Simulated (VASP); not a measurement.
# Ta3Sb (Pm-3n) in VASP: a series of runs

The runs below take Ta3Sb through single point, with r2SCAN, PBE.

Program: VASP 6.6.1. These are calculated values, not measurements. Logs are shortened: lines on timing, memory, paths and dates and some standing lists are left out, and cuts for length are marked.

## Step 1: The structure

It takes space group Pm-3n (No. 223, cubic). Conventional cell: a = 5.269 Å, b = 5.269 Å, c = 5.269 Å, α = 90.00°, β = 90.00°, γ = 90.00°. Ta (site symmetry -4m2) has 2 Ta at 2.63 Å and 4 Sb at 2.95 Å as nearest neighbours. Sb (site symmetry m-3) has 12 Ta at 2.95 Å as nearest neighbours.

## Step 2: Single point, r2SCAN

File POSCAR:

```
Ta3Sb
1.0
    5.2687898170      0.0000000000      0.0000000000
    0.0000000000      5.2687898170      0.0000000000
    0.0000000000      0.0000000000      5.2687898170
Ta Sb
6 2
Direct
    0.2500000000      0.0000000000      0.5000000000
    0.5000000000      0.7500000000      0.0000000000
    0.7500000000      0.0000000000      0.5000000000
    0.5000000000      0.2500000000      0.0000000000
    0.0000000000      0.5000000000      0.7500000000
    0.0000000000      0.5000000000      0.2500000000
    0.0000000000      0.0000000000      0.0000000000
    0.5000000000      0.5000000000      0.5000000000
```

File INCAR.step1:

```
SYSTEM = Ta3Sb
  PREC = Accurate
  ENCUT = 520
  ISMEAR = 0
  SIGMA = 0.05
  LREAL = .False.
  LASPH = .True.
  NELM = 100
  NBANDS = 48
  GGA = PE
  ALGO = Normal
  EDIFF = 1E-4
  LWAVE = .True.
  LCHARG = .False.
```

File INCAR.step2:

```
SYSTEM = Ta3Sb
  PREC = Accurate
  ENCUT = 520
  EDIFF = 1E-6
  ISMEAR = 0
  SIGMA = 0.05
  LREAL = .False.
  LASPH = .True.
  NELM = 100
  ALGO = Normal
  ISIF = 2
  LWAVE = .False.
  LCHARG = .False.
  METAGGA = R2SCAN
  LMIXTAU = .True.
  NBANDS = 48
  ISTART = 1
```

File KPOINTS:

```
regular mesh
0
Gamma
  6 6 6
  0 0 0
```

Potentials or basis: VASP PAW PBE potentials, release 64 (Ta_pv, Sb).

On the command line:

```bash
$ cat potpaw_PBE.64/Ta_pv/POTCAR potpaw_PBE.64/Sb/POTCAR > POTCAR
$ cp INCAR.step1 INCAR
$ mpirun -np 1 vasp_std > vasp.out
$ cp INCAR.step2 INCAR
$ mpirun -np 1 vasp_std > vasp.out
```

OUTCAR:

```text
SYSTEM = Ta3Sb
   PREC = Accurate
   ENCUT = 520
   EDIFF = 1E-6
   ISMEAR = 0
   LREAL = .False.
   LASPH = .True.
   NELM = 100
   ISIF = 2
   METAGGA = R2SCAN
   ISTART = 1

 ion  position               nearest neighbor table
   1  0.250  0.000  0.500-   3 2.63   3 2.63   8 2.95   7 2.95   8 2.95   7 2.95   4 3.23   2 3.23
                             4 3.23   5 3.23   5 3.23   6 3.23   6 3.23   2 3.23
   2  0.500  0.750  0.000-   4 2.63   4 2.63   8 2.95   8 2.95   7 2.95   7 2.95   1 3.23   1 3.23
                             3 3.23   5 3.23   6 3.23   5 3.23   6 3.23   3 3.23
   3  0.750  0.000  0.500-   1 2.63   1 2.63   8 2.95   7 2.95   8 2.95   7 2.95   4 3.23   2 3.23
                             4 3.23   5 3.23   5 3.23   6 3.23   6 3.23   2 3.23
   4  0.500  0.250  0.000-   2 2.63   2 2.63   8 2.95   8 2.95   7 2.95   7 2.95   3 3.23   1 3.23
                             3 3.23   5 3.23   6 3.23   5 3.23   6 3.23   1 3.23
   5  0.000  0.500  0.750-   6 2.63   6 2.63   8 2.95   7 2.95   7 2.95   8 2.95   3 3.23   4 3.23
                             1 3.23   3 3.23   1 3.23   2 3.23   4 3.23   2 3.23
   6  0.000  0.500  0.250-   5 2.63   5 2.63   8 2.95   7 2.95   7 2.95   8 2.95   3 3.23   4 3.23
                             1 3.23   3 3.23   1 3.23   2 3.23   4 3.23   2 3.23
   7  0.000  0.000  0.000-   1 2.95   2 2.95   3 2.95   4 2.95   5 2.95   6 2.95   1 2.95   3 2.95
                             5 2.95   6 2.95   2 2.95   4 2.95
   8  0.500  0.500  0.500-   1 2.95   2 2.95   3 2.95   4 2.95   5 2.95   6 2.95   2 2.95   4 2.95
                             1 2.95   3 2.95   5 2.95   6 2.95

  LATTYP: Found a simple cubic cell.
 ALAT       =     5.2687898170

  Lattice vectors:

 A1 = (   5.2687898170,   0.0000000000,   0.0000000000)
 A2 = (   0.0000000000,   5.2687898170,   0.0000000000)
 A3 = (   0.0000000000,   0.0000000000,   5.2687898170)

Analysis of symmetry for initial positions (statically):
=====================================================================
 Subroutine PRICEL returns:
 Original cell was already a primitive cell.

 Routine SETGRP: Setting up the symmetry group for a
 simple cubic supercell.

 Subroutine GETGRP returns: Found 48 space group operations
 (whereof 24 operations were pure point group operations)
 out of a pool of 48 trial point group operations.

The static configuration has the point symmetry T_h .
 The point group associated with its full space group is O_h .

Analysis of symmetry for dynamics (positions and initial velocities):
=====================================================================
 Subroutine PRICEL returns:
 Original cell was already a primitive cell.

 Routine SETGRP: Setting up the symmetry group for a
 simple cubic supercell.

 Subroutine GETGRP returns: Found 48 space group operations
 (whereof 24 operations were pure point group operations)
 out of a pool of 48 trial point group operations.

The dynamic configuration has the point symmetry T_h .
 The point group associated with its full space group is O_h .

 Subroutine INISYM returns: Found 48 space group operations
 (whereof 24 operations are pure point group operations),
 and found     1 'primitive' translations

----------------------------------------------------------------------------------------

                                     Primitive cell

  volume of cell :     146.2624

  direct lattice vectors                    reciprocal lattice vectors
     5.268789817  0.000000000  0.000000000     0.189796905  0.000000000  0.000000000
     0.000000000  5.268789817  0.000000000     0.000000000  0.189796905  0.000000000
     0.000000000  0.000000000  5.268789817     0.000000000  0.000000000  0.189796905

  length of vectors
     5.268789817  5.268789817  5.268789817     0.189796905  0.189796905  0.189796905

  position of ions in fractional coordinates (direct lattice)
     0.250000000  0.000000000  0.500000000
     0.500000000  0.750000000  0.000000000
     0.750000000  0.000000000  0.500000000
     0.500000000  0.250000000  0.000000000
     0.000000000  0.500000000  0.750000000
     0.000000000  0.500000000  0.250000000
     0.000000000  0.000000000  0.000000000
     0.500000000  0.500000000  0.500000000

  ion indices of the primitive-cell ions
   primitive index   ion index
                 1           1
                 2           2
                 3           3
                 4           4
                 5           5
                 6           6
                 7           7
                 8           8

----------------------------------------------------------------------------------------

 KPOINTS: regular mesh

Automatic generation of k-mesh.
 Grid dimensions read from file:
 generate k-points for:    6    6    6

 Generating k-lattice:

  Cartesian coordinates                     Fractional coordinates (reciprocal lattice)
     0.031632817  0.000000000  0.000000000     0.166666667  0.000000000  0.000000000
     0.000000000  0.031632817  0.000000000     0.000000000  0.166666667  0.000000000
     0.000000000  0.000000000  0.031632817     0.000000000  0.000000000  0.166666667

  Length of vectors
     0.031632817  0.031632817  0.031632817

  Shift w.r.t. Gamma in fractional coordinates (k-lattice)
     0.000000000  0.000000000  0.000000000

 Subroutine IBZKPT returns following result:
 ===========================================

 Found     20 irreducible k-points:

 Following reciprocal coordinates:
            Coordinates               Weight
  0.000000  0.000000  0.000000      1.000000
  0.166667  0.000000  0.000000      6.000000
  0.333333  0.000000  0.000000      6.000000
  0.500000  0.000000  0.000000      3.000000
  0.166667  0.166667  0.000000     12.000000
  0.333333  0.166667  0.000000     24.000000
[... 12 lines left out ...]
  0.500000  0.500000  0.333333      6.000000
  0.500000  0.500000  0.500000      1.000000
   k-points           NKPTS =     20   k-points in BZ     NKDIM =     20   number of bands    NBANDS=     48
   number of dos      NEDOS =    301   number of ions     NIONS =      8
   total plane-waves  NPLWV =  64000
   dimension x,y,z NGX =    40 NGY =   40 NGZ =   40
   dimension x,y,z NGXF=    80 NGYF=   80 NGZF=   80
   ions per type =               6   2
   NGX,Y,Z   is equivalent  to a cutoff of  12.62, 12.62, 12.62 a.u.
   NGXF,Y,Z  is equivalent  to a cutoff of  25.24, 25.24, 25.24 a.u.
 SYSTEM =  Ta3Sb
   PREC   = accura    normal or accurate (medium, high low for compatibility)
   ISTART =      1    job   : 0-new  1-cont  2-samecut
   ICHARG =      0    charge: 1-file 2-atom 10-const
   ISPIN  =      1    spin polarized calculation?
   LNONCOLLINEAR =      F non collinear calculations
   LSORBIT =      F    spin-orbit coupling
   LASPH  =      T    aspherical Exc in radial PAW
   ENCUT  =  520.0 eV  38.22 Ry    6.18 a.u.   9.80  9.80  9.80*2*pi/ulx,y,z
   NELM   =    100;   NELMIN=  2; NELMDL=  0     # of ELM steps
   EDIFF  = 0.1E-05   stopping-criterion for ELM
   LREAL  =      F    real-space projection
   EDIFFG = 0.1E-04   stopping-criterion for IOM
   NSW    =      0    number of steps for IOM
   IBRION =     -1    ionic relax: 0-MD 1-quasi-New 2-CG
   NFREE  =      0    steps in history (QN), initial steepest desc. (CG)
   ISIF   =      2    stress and relaxation
   ISYM   =      2    0-nonsym 1-usesym 2-fastsym
   POTIM  = 0.5000    time-step for ionic-motion
   TEBEG  =    0.0;   TEEND  =   0.0 temperature during run
   PSTRESS=    0.0 pullay stress
   NELECT =      76.0000    total number of electrons
   NUPDOWN=      -1.0000    fix difference up-down
   EMIN   =  10.00;   EMAX   =-10.00  energy-range for DOS
   EFERMI =   0.00;   METHOD = LEGACY
   ISMEAR =     0;   SIGMA  =   0.05  broadening in eV -4-tet -1-fermi 0-gaus
   EFERMI_NEDOS =   21; number of points for ismear=-14 and -15
   IALGO  =     38    algorithm
   IMIX   =      4    mixing-type and parameters
     AMIX     =   0.40;   BMIX     =  1.00
     AMIX_MAG =   1.60;   BMIX_MAG =  1.00
  volume/ion in A,a.u.               =      18.28       123.38
  Fermi-wavevector in a.u.,A,eV,Ry     =   1.316139  2.487142 23.568316  1.732222
  Thomas-Fermi vector in A             =   2.446272
   LORBIT       =      0    0 simple, 1 ext, 2 COOP (PROOUT), +10 PAW based schemes
   METAGGA = R2SCAN    functional components
   LHFCALC =     F    Hartree Fock is set to
   AEXX    =    0.0000 exact exchange contribution
   IVDW    =     0    specifies the selected vdW correction
   LEPSILON=     F    determine dielectric tensor
   LRPA    =     F    only Hartree local field effects (RPA)
 non-spin polarized calculation
 Gauss-broadening in eV      SIGMA  =   0.05
  energy-cutoff  :      520.00
  volume of cell :      146.26
 maximum number of plane-waves:      3966
 NGX is ok and might be reduce to    40
   NGX = 19   NGY = 19   NGZ = 19

 number of electron      75.9999986 magnetization

 Free energy of the ion-electron system (eV)
  ---------------------------------------------------
  ext. energy  EPLUGINS =         0.00000000
  ---------------------------------------------------
  free energy    TOTEN  =      -344.13452820 eV

  energy without entropy =     -344.13390812  energy(sigma->0) =     -344.13421816

 E-fermi :   7.7052     XC(G=0): -13.4330

 val. band max:        7.6557609569   @ k =   0.5000   0.5000   0.1667
 cond. band min:       7.8553227172   @ k =   0.5000   0.5000   0.0000
 fundamental gap:      0.1995617602
 Fermi energy:         7.7051761047

 k-point     1 :       0.0000    0.0000    0.0000
  band No.  band energies     occupation
      1     -28.4012      2.00000
      2     -28.4012      2.00000
      3     -28.2682      2.00000
      4     -27.8164      2.00000
      5     -27.8164      2.00000
      6     -27.8164      2.00000
[... 40 lines left out ...]
     47      12.3337      0.00000
     48      12.3359      0.00000

 k-point     2 :       0.1667    0.0000    0.0000
  band No.  band energies     occupation
      1     -28.3983      2.00000
      2     -28.3589      2.00000
      3     -28.2181      2.00000
      4     -27.8127      2.00000
      5     -27.8127      2.00000
      6     -27.7891      2.00000
[... 40 lines left out ...]
     47      11.8409      0.00000
     48      11.9545      0.00000

 k-point     3 :       0.3333    0.0000    0.0000
  band No.  band energies     occupation
      1     -28.3890      2.00000
      2     -28.3549      2.00000
      3     -27.9577      2.00000
      4     -27.8059      2.00000
      5     -27.8059      2.00000
      6     -27.7193      2.00000
[... 40 lines left out ...]
     47      11.1826      0.00000
     48      11.1845      0.00000

 k-point     4 :       0.5000    0.0000    0.0000
  band No.  band energies     occupation
      1     -28.3733      2.00000
      2     -28.3733      2.00000
      3     -27.8028      2.00000
      4     -27.8028      2.00000
      5     -27.6331      2.00000
      6     -27.6331      2.00000
[... 754 lines left out ...]
     47      10.9689      0.00000
     48      10.9689      0.00000

 k-point    19 :       0.5000    0.5000    0.3333
  band No.  band energies     occupation
      1     -27.9974      2.00000
      2     -27.7509      2.00000
      3     -27.7509      2.00000
      4     -27.6774      2.00000
      5     -27.6505      2.00000
      6     -27.6505      2.00000
[... 40 lines left out ...]
     47      10.7490      0.00000
     48      10.9648      0.00000

 k-point    20 :       0.5000    0.5000    0.5000
  band No.  band energies     occupation
      1     -27.7552      2.00000
      2     -27.7552      2.00000
      3     -27.6510      2.00000
      4     -27.6510      2.00000
      5     -27.6510      2.00000
      6     -27.6510      2.00000
[... 40 lines left out ...]
     47      10.7044      0.00000
     48      10.7044      0.00000

------------------------ aborting loop because EDIFF is reached ----------------------------------------

  FORCE on cell =-STRESS in cart. coord.  units (eV):
  Direction    XX          YY          ZZ          XY          YZ          ZX
  --------------------------------------------------------------------------------------
  -------------------------------------------------------------------------------------
  Total        0.6122396      0.6122396      0.6122396     -0.0000000      0.0000000     -0.0000000
  in kB        6.7065528      6.7065528      6.7065528     -0.0000000      0.0000000     -0.0000000
  external PRESSURE =       6.7065528 kB  Pullay stress =       0.0000000 kB

 VOLUME and BASIS-vectors are now :
 -----------------------------------------------------------------------------
  energy-cutoff  :      520.00
  volume of cell :      146.26
      direct lattice vectors                 reciprocal lattice vectors
     5.268789817  0.000000000  0.000000000     0.189796905  0.000000000  0.000000000
     0.000000000  5.268789817  0.000000000     0.000000000  0.189796905  0.000000000
     0.000000000  0.000000000  5.268789817     0.000000000  0.000000000  0.189796905

 POSITION                                       TOTAL-FORCE (eV/Angst)
 -----------------------------------------------------------------------------------
      1.31720      0.00000      2.63439        -0.000000     -0.000000     -0.000000
      2.63439      3.95159      0.00000         0.000000      0.000000     -0.000000
      3.95159      0.00000      2.63439         0.000000      0.000000      0.000000
      2.63439      1.31720      0.00000         0.000000     -0.000000      0.000000
      0.00000      2.63439      3.95159        -0.000000     -0.000000     -0.000000
      0.00000      2.63439      1.31720         0.000000     -0.000000      0.000000
      0.00000      0.00000      0.00000        -0.000000     -0.000000     -0.000000
      2.63439      2.63439      2.63439        -0.000000     -0.000000     -0.000000
 -----------------------------------------------------------------------------------
    total drift:                               -0.000000     -0.000000      0.000000

  FREE ENERGIE OF THE ION-ELECTRON SYSTEM (eV)
  ---------------------------------------------------
  free  energy   TOTEN  =      -344.1345282022 eV

  energy  without entropy=     -344.1339081198  energy(sigma->0) =     -344.13421816
```

It took 3.2 min on 1 thread of Intel Xeon 6975P-C (Granite Rapids), shared host; peak memory 0.32 GiB.

Results:

```yaml
Free_energy: -344.1345 eV
Pressure: 0.7 GPa
Band_gap_on_the_k_mesh: none (metal or under the smearing width)
```

Levels at points of the mesh, in eV from the Fermi level:
```tsv
k point	band 34	band 35	band 36	band 37	band 38	band 39	band 40	band 41	band 42	band 43
(0.00, 0.00, 0.00)	-1.10	-1.10	-1.10	-0.25	-0.25	0.39	3.01	3.01	3.04	3.04
(0.50, 0.00, 0.00)	-1.54	-1.31	-1.31	-1.07	-1.07	1.62	1.62	2.61	2.61	2.89
(0.50, 0.50, 0.00)	-0.26	-0.26	0.15	0.15	0.45	0.45	0.53	0.60	0.78	1.35
(0.50, 0.50, 0.50)	-0.22	-0.22	-0.22	-0.22	-0.22	-0.14	-0.14	-0.14	-0.14	3.00
```

Caveat: the PAW data sets were made with another functional, which shifts forces and pressure a little. The run has no spin-orbit coupling, so splittings on Sb, Ta are missing.

## Step 3: Single point, PBE

This run uses another cell than the first one, of 18.24 Å³/atom, 0.998 times its volume.

File INCAR:

```
ALGO = Normal
EDIFF = 1E-7
ENCUT = 520
GGA = PE
ISIF = 2
ISMEAR = 0
LASPH = True
LCHARG = False
LREAL = False
LWAVE = False
NBANDS = 48
NELM = 100
PREC = Accurate
SIGMA = 0.05
```

File KPOINTS:

```
k-points
0
Gamma
  4 4 4
```

POSCAR, as its differences from that of step 2:

```diff
@@ -2,5 +2,5 @@
 1.0
-    5.2687898170      0.0000000000      0.0000000000
-    0.0000000000      5.2687898170      0.0000000000
-    0.0000000000      0.0000000000      5.2687898170
+    5.2650000000      0.0000000000      0.0000000000
+    0.0000000000      5.2650000000      0.0000000000
+    0.0000000000      0.0000000000      5.2650000000
 Ta Sb
```

Potentials or basis: VASP PAW PBE potentials, release 64 (Ta_pv, Sb).

On the command line:

```bash
$ cat potpaw_PBE.64/Ta_pv/POTCAR potpaw_PBE.64/Sb/POTCAR > POTCAR
$ mpirun -np 1 vasp_std > vasp.out
```

Wall time 38 s (1 thread of Intel Xeon 6975P-C (Granite Rapids), shared host); peak memory 0.26 GiB.

It converged, with:

```
Free energy            : -79.9015 eV
Pressure               : 3.7 GPa
Band gap on the k mesh : none (metal or under the smearing width)
```

Levels at points of the mesh, in eV from the Fermi level:
```
           k point  band 34  band 35  band 36  band 37  band 38  band 39  band 40  band 41  band 42  band 43
(0.00, 0.00, 0.00)    -1.05    -1.05    -1.05    -0.29    -0.29     0.17     2.71     2.71     2.71     2.74
(0.50, 0.00, 0.00)    -1.56    -1.27    -1.27    -1.06    -1.06     1.44     1.44     2.34     2.34     2.57
(0.50, 0.50, 0.00)    -0.33    -0.33     0.06     0.06     0.37     0.40     0.40     0.53     0.62     1.28
(0.50, 0.50, 0.50)    -0.26    -0.26    -0.26    -0.22    -0.22    -0.22    -0.22    -0.22    -0.22     2.80
```

The run has no spin-orbit coupling, so splittings on Sb, Ta are missing.
